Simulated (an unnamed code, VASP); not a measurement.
# ZrSiTe in two plane-wave programs

Wanted: the spread between two codes on one cell, functional and k mesh.

Calculated with the unnamed code; plane waves, with VASP 6.6.1 beside it; single point at PBE.

## 1. The structure

The cell holds 12 atoms: 4 Te, 4 Zr and 4 Si. Its edges and angles: a = 3.697 Å, b = 3.697 Å, c = 31.356 Å, α = 90.0°, β = 90.0°, γ = 90.0°. It derives from ZrSiTe. The (0 0 1) slab of ZrSiTe, cut from the database cell (so at first; earlier steps may have moved the atoms). Vacuum lies along c.

As a file:

```cif
data_structure
_symmetry_space_group_name_H-M 'P 1'
_symmetry_Int_Tables_number 1
_cell_length_a 3.6974
_cell_length_b 3.6974
_cell_length_c 31.3557
_cell_angle_alpha 90.000
_cell_angle_beta 90.000
_cell_angle_gamma 90.000
_cell_volume 428.66
loop_
_atom_site_label
_atom_site_type_symbol
_atom_site_fract_x
_atom_site_fract_y
_atom_site_fract_z
_atom_site_occupancy
Te1 Te 0.50000 0.00000 0.23919 1
Te2 Te 0.00000 0.50000 0.45758 1
Te3 Te 0.50000 0.00000 0.54215 1
Te4 Te 0.00000 0.50000 0.76331 1
Zr5 Zr 0.00000 0.50000 0.28052 1
Zr6 Zr 0.50000 0.00000 0.41625 1
Zr7 Zr 0.00000 0.50000 0.58338 1
Zr8 Zr 0.50000 0.00000 0.71879 1
Si9 Si 0.00000 0.00000 0.34838 1
Si10 Si 0.50000 0.50000 0.34838 1
Si11 Si 0.00000 0.00000 0.65142 1
Si12 Si 0.50000 0.50000 0.65142 1
```

## 2. The unnamed code: single point, PBE

The unnamed code runs on its default PAW (the set named soft_2) files.

A single point gives forces, pressure and levels at one fixed geometry, so differences don't come from the geometry; what else differs is listed under the comparison.

The input, input.yaml:

```yaml
crystal:
  lattice:
    - [3.6974, 0.0, 0.0]
    - [0.0, 3.6974, 0.0]
    - [0.0, 0.0, 31.3556616]
  atoms:
    - { symbol: Te, position: [0.5, 0.0, 0.23919125] }
    - { symbol: Te, position: [0.0, 0.5, 0.45757802] }
    - { symbol: Te, position: [0.5, 0.0, 0.5421538938] }
    - { symbol: Te, position: [0.0, 0.5, 0.7633127305] }
    - { symbol: Zr, position: [0.0, 0.5, 0.2805216] }
    - { symbol: Zr, position: [0.5, 0.0, 0.41624767] }
    - { symbol: Zr, position: [0.0, 0.5, 0.583377781] }
    - { symbol: Zr, position: [0.5, 0.0, 0.718788766] }
    - { symbol: Si, position: [0.0, 0.0, 0.34838464] }
    - { symbol: Si, position: [0.5, 0.5, 0.34838464] }
    - { symbol: Si, position: [0.0, 0.0, 0.6514249463] }
    - { symbol: Si, position: [0.5, 0.5, 0.6514249463] }
hamiltonian:
  xc: pbe
  pseudopotentials: { kind: paw }
kpoints:
  mp_grid: { grid: [4, 4, 1] }
scf:
  occupations: { method: gaussian, width: 0.05 }
  n_extra_bands: 7
efield:
  axis: 3
  dipole_correction: true
  ramp_width: 0.04
output:
  forces: true
  eigenvalues: true
  write_density: true
  write_potential: true
  elf: true
  volumetric_format: npy
```

Run with:

```
dft run input.yaml --threads 4 --pin off --max-ram 9216MiB --backend cpu --events-out ev --progress --plain --runs-dir out
```

Numbers of over 12 decimals in the logs are rounded to 6 here.

Output:

```text
scf.n_extra_bands = 7 over 64 filled bands (N_el = 128.0): the run solves 71 bands
Engine: dft, aarch64-unknown-linux-gnu
Pseudopotentials: kind: paw
Pseudopotential: Te, paw, valence charge 16, recommended cutoff 420 eV (normal), Te.paw
Pseudopotential: Zr, paw, valence charge 12, recommended cutoff 420 eV (normal), Zr.paw
Pseudopotential: Si, paw, valence charge 4, recommended cutoff 420 eV (normal), Si.paw
Functional definition: PBE
  parameter kappa = 0.804
  parameter beta = 0.066725
  exchange = pbe_x(kappa = kappa, mu = beta*pi^2/3)
  correlation = pbe_c(beta = beta)
Crystal: 12 atoms, lattice volume = 428.656 Å³
Basis set: ecut = 420 eV, 8401 PW (Γ), exchange–correlation on 50×50×432 points (8 copies of the dense FFT grid, shifted against one another)
Bands: 71, of which v1, the nominal top of the filled ones, is band 64 counted from 1 (63 counted from 0)
Symmetry: 8 space group operations
Space group: P4mm (ITA 99), of the structure as read, at distance tolerance 7.5e-5 Å
k-points: 6 of 16
Non-local potential: Te, projectors of the file, l = 0: 2, l = 1: 2, l = 2: 2, l = 3: 2
Non-local potential: Zr, projectors of the file, l = 0: 3, l = 1: 2, l = 2: 2, l = 3: 2
Non-local potential: Si, projectors of the file, l = 0: 2, l = 1: 2, l = 2: 2
PAW form: soft (Blöchl's): semilocal exchange-correlation on the pseudo side does not see the compensation charge
PAW one-centre angular grid: Te, 590 points (default); XC on 64 Gauss nodes
PAW one-centre angular grid: Zr, 590 points (default); XC on 64 Gauss nodes
PAW one-centre angular grid: Si, 110 points (default); XC on 64 Gauss nodes
Initial density: superposition of atomic densities (neutral atoms: chi_scale 0, normalization atom), corrected by the library's trained network
Initial wavefunctions: pseudopotential atomic-orbital guess
Functional: x = pbe(κ = 0.804, μ = 0.219515), c = pbe(β = 0.066725)
SCF iter   1: F=—  HF=-47207.946633 eV  |F-HF|=—  |Δ(HF+E_count)|=         —  Δρ=2.96e-3  dr2=1.93e-1  ethr=1.77e-3  p=-0.003 e·Å  D=-1.39e-3 V/Å  ΔV_dip=0.04 eV  dr2_dipole=6.90e-3  V_vac-E_F(+/−)=4.75/4.71 eV  ⟨swp⟩=8.0  Hψ=1923  notcnv=0
efield: sawtooth ramp at fractional position 0.9813 (placed from the atoms, in the widest stretch of the axis that holds none; the zero of the levels goes with the place), width 0.0400; the density the first Hamiltonian is built on has a dipole p = -0.003 e·Å; the dipole correction subtracts the counter field D = -1.39e-3 V/Å, which shifts the + side's vacuum level by +0.04 eV against the − side's; the planar-averaged density in the ramp window peaks in size at 7.4e-5 e/Å³
preconditioner: auto → LDOS  [metal: Δε(μ)=0.016 eV  Ē_g=6.018 eV  σ=0.050 eV  W_gap=0.18  n_scr=82 (ndim 8)  ℏωp=13.4 eV  f_vac=0.371  D(μ)=8.75/eV (n_scr^D=54)  β→1.0]
SCF iter   2: F=—  HF=-47207.988104 eV  |F-HF|=—  |Δ(HF+E_count)|=   4.15e-2  Δρ=2.46e-3  dr2=2.23e-1  ethr=1.51e-4  p=0.001 e·Å  D=2.87e-4 V/Å  ΔV_dip=-0.01 eV  dr2_dipole=4.60e-3  V_vac-E_F(+/−)=5.48/5.49 eV  ⟨swp⟩=3.2  Hψ=885  notcnv=0  defer=12
SCF iter   3: F=—  HF=-47207.959888 eV  |F-HF|=—  |Δ(HF+E_count)|=   2.82e-2  Δρ=1.13e-3  dr2=3.17e-2  ethr=1.51e-4  p=-0.005 e·Å  D=-2.29e-3 V/Å  ΔV_dip=0.07 eV  dr2_dipole=2.19e-5  V_vac-E_F(+/−)=4.96/4.89 eV  ⟨swp⟩=3.0  Hψ=751  notcnv=0  defer=12
SCF iter   4: F=—  HF=-47207.954969 eV  |F-HF|=—  |Δ(HF+E_count)|=   4.92e-3  Δρ=2.13e-4  dr2=1.29e-3  ethr=2.48e-5  p=-0.002 e·Å  D=-8.53e-4 V/Å  ΔV_dip=0.03 eV  dr2_dipole=1.33e-5  V_vac-E_F(+/−)=5.05/5.02 eV  ⟨swp⟩=2.7  Hψ=716  notcnv=0  defer=11
SCF iter   5: F=—  HF=-47207.954876 eV  |F-HF|=—  |Δ(HF+E_count)|=   9.32e-5  Δρ=1.01e-4  dr2=2.31e-4  ethr=1.01e-6  p=-0.004 e·Å  D=-1.57e-3 V/Å  ΔV_dip=0.05 eV  dr2_dipole=1.63e-7  V_vac-E_F(+/−)=5.07/5.02 eV  ⟨swp⟩=2.0  Hψ=563  notcnv=0  defer=11
SCF iter   6: F=—  HF=-47207.954856 eV  |F-HF|=—  |Δ(HF+E_count)|=   2.03e-5  Δρ=5.53e-5  dr2=7.84e-5  ethr=1.81e-7  p=-0.003 e·Å  D=-1.19e-3 V/Å  ΔV_dip=0.04 eV  dr2_dipole=6.76e-6  V_vac-E_F(+/−)=5.07/5.03 eV  ⟨swp⟩=2.0  Hψ=549  notcnv=0  defer=11
SCF iter   7: F=—  HF=-47207.954569 eV  |F-HF|=—  |Δ(HF+E_count)|=   2.87e-4  Δρ=3.31e-5  dr2=1.65e-5  ethr=6.12e-8  p=-0.003 e·Å  D=-1.45e-3 V/Å  ΔV_dip=0.05 eV  dr2_dipole=5.85e-8  V_vac-E_F(+/−)=5.08/5.03 eV  ⟨swp⟩=2.0  Hψ=548  notcnv=0  defer=11
SCF iter   8: F=—  HF=-47207.954567 eV  |F-HF|=—  |Δ(HF+E_count)|=   1.40e-6  Δρ=1.60e-5  dr2=2.60e-6  ethr=1.29e-8  p=-0.003 e·Å  D=-1.38e-3 V/Å  ΔV_dip=0.04 eV  dr2_dipole=4.03e-10  V_vac-E_F(+/−)=5.07/5.03 eV  ⟨swp⟩=2.0  Hψ=566  notcnv=0  defer=11
SCF iter   9: F=—  HF=-47207.954568 eV  |F-HF|=—  |Δ(HF+E_count)|=   3.75e-7  Δρ=6.08e-6  dr2=5.62e-7  ethr=2.03e-9  p=-0.003 e·Å  D=-1.43e-3 V/Å  ΔV_dip=0.04 eV  dr2_dipole=2.60e-8  V_vac-E_F(+/−)=5.07/5.03 eV  ⟨swp⟩=2.5  Hψ=575  notcnv=0  defer=11
SCF iter  10: F=—  HF=-47207.954568 eV  |F-HF|=—  |Δ(HF+E_count)|=   3.95e-8  Δρ=3.59e-6  dr2=1.42e-7  ethr=4.39e-10  p=-0.003 e·Å  D=-1.40e-3 V/Å  ΔV_dip=0.04 eV  dr2_dipole=1.85e-9  V_vac-E_F(+/−)=5.07/5.03 eV  ⟨swp⟩=3.0  Hψ=752  notcnv=0  defer=11
SCF iter  11: F=-47207.954568 eV  HF=-47207.954568 eV  |F-HF|=9.39e-10  |Δ(HF+E_count)|=   4.62e-8  Δρ=1.30e-6  dr2=2.02e-8  ethr=7.81e-11  p=-0.003 e·Å  D=-1.41e-3 V/Å  ΔV_dip=0.04 eV  dr2_dipole=1.37e-10  V_vac-E_F(+/−)=5.07/5.03 eV  ⟨swp⟩=18.7  Hψ=3413  notcnv=0
SCF 1 converged in 11 iterations: F = -47207.954568 eV  dr2 = 2.02e-8
  greatest PAW one-centre occupation: 0.998 electrons in one spin orbital (limit 2), on the Te atom at site 2 (counted from 0), in its partial waves of l = 2
WARN: The input density's exchange-correlation potential varies sharply where the density is thin. Do not read a vacuum level from v_tot or v_xc, or from such a field of the output density. On a cell that repeats whose density bears no net charge and no dipole along the vacuum's axis use v_es (v_loc + v_h of the components); under efield.dipole_correction with no amplitude use v_es + v_field, which holds any external [...]
SCF converged after 11 iterations
Free energy (F): -47207.954568 eV
Harris-Foulkes:  -47207.954568 eV  (|F-HF|=9.39e-10)
Internal energy: -47207.943241 eV  (E = F + TS)
E sigma→0 (E₀):  -47207.948904 eV
Entropy (-TS):   -0.011327 eV (-0.944 meV/atom)
Fermi energy:    5.213755 eV
Dipole field:    D = -0.001398 V/Å  (p = -0.003312 e·Å, saw-weighted, corrected)
Work function:   Φ+ = 5.0747 eV   Φ− = 5.0309 eV
Levels:          The Fermi level and band energies are counted from a zero that moves with the ramp; work functions are not
--- Per-component energies (eV) ---
  E_band       = -2056.713401
  E_kinetic    = 2224.213525
  E_local      = -94518.469522  (includes V_loc(G=0)·N_el)
  E_nonlocal   = -819.619006
  E_hartree    = 47143.772191
  E_xc         = -1371.677761
  E_vxc        = -1377.228788  (∫ρ·V_xc dr)
  E_paw        = -32517.446598  (= ΣΔE_a)
  E_vpaw       = -1853.139652  (= ΣTr[D̂ρ^β])
  E_aug_tail   = -0.000628  (compensation charges beyond the density's cutoff)
  E_efield     = 0.000002  (sawtooth field / dipole correction)
  E_vefield    = -0.006078  (∫n·V_field dr)
  E_ewald      = 32651.284556
  E_smearing   = -0.011327  (= −TS)
  E_closure    = -0.000000  (closes the sum)
  Σ components = -47207.954568   (vs F -47207.954568, Δ=0.00e0)
--- Forces (eV/Å), atoms counted from 1 ---
  atom   1  Te    -0.00000000     0.00000000    -0.48652914
  atom   2  Te    -0.00000000     0.00000000     0.01310064
  atom   3  Te     0.00000000     0.00000000     0.01539123
  atom   4  Te     0.00000000     0.00000000    -0.01174008
  atom   5  Zr    -0.00000000     0.00000000     0.50098615
  atom   6  Zr     0.00000000     0.00000000    -0.11869703
  atom   7  Zr     0.00000000     0.00000000     0.01839631
  atom   8  Zr     0.00000000     0.00000000     0.01073587
  atom   9  Si     0.00000000     0.00000000     0.01219544
  atom  10  Si    -0.00000000     0.00000000     0.01219544
  atom  11  Si    -0.00000000     0.00000000     0.01695168
  atom  12  Si     0.00000000     0.00000000     0.01695168
  max |Σ_I F_I| component: 6.18e-5 eV/Å
--- Band table (eV; the first three rows and the last of 6) ---
  k-point 0: bands = [... 60 lower, 4.6416, 4.6416, 4.7988, 4.7988, 6.4663, 6.5941, 6.6278, 6.7096, ... 3 higher]
  k-point 1: bands = [... 60 lower, 4.3620, 4.4669, 4.9496, 5.0782, 5.8734, 6.3518, 6.4542, 6.4758, ... 3 higher]
  k-point 2: bands = [... 60 lower, 5.0208, 5.0336, 5.1819, 5.2002, 5.2287, 5.2437, 5.4803, 5.4858, ... 3 higher]
  k-point 5: bands = [... 60 lower, 3.9217, 3.9217, 3.9441, 3.9441, 6.6709, 6.6959, 7.3127, 7.3365, ... 3 higher]
```

The job ended after 7.2 s (4 threads of Arm Neoverse V2, shared host; peak memory 0.95 GiB).

(Part 1 of 2 ends here.)

[Lines on the potential files, build, host, timing and source positions are cut from VASP's logs without a mark.]

[Logs are printed without paths, hosts, clocks, repeated set-up lines and the standing remarks that a program may print on its own settings, such as how far it seeks lower states.]

[Hosts, paths, dates, database ids (printed as entryN), source tags and the programs' standing remarks are cut or masked in the printed files.]
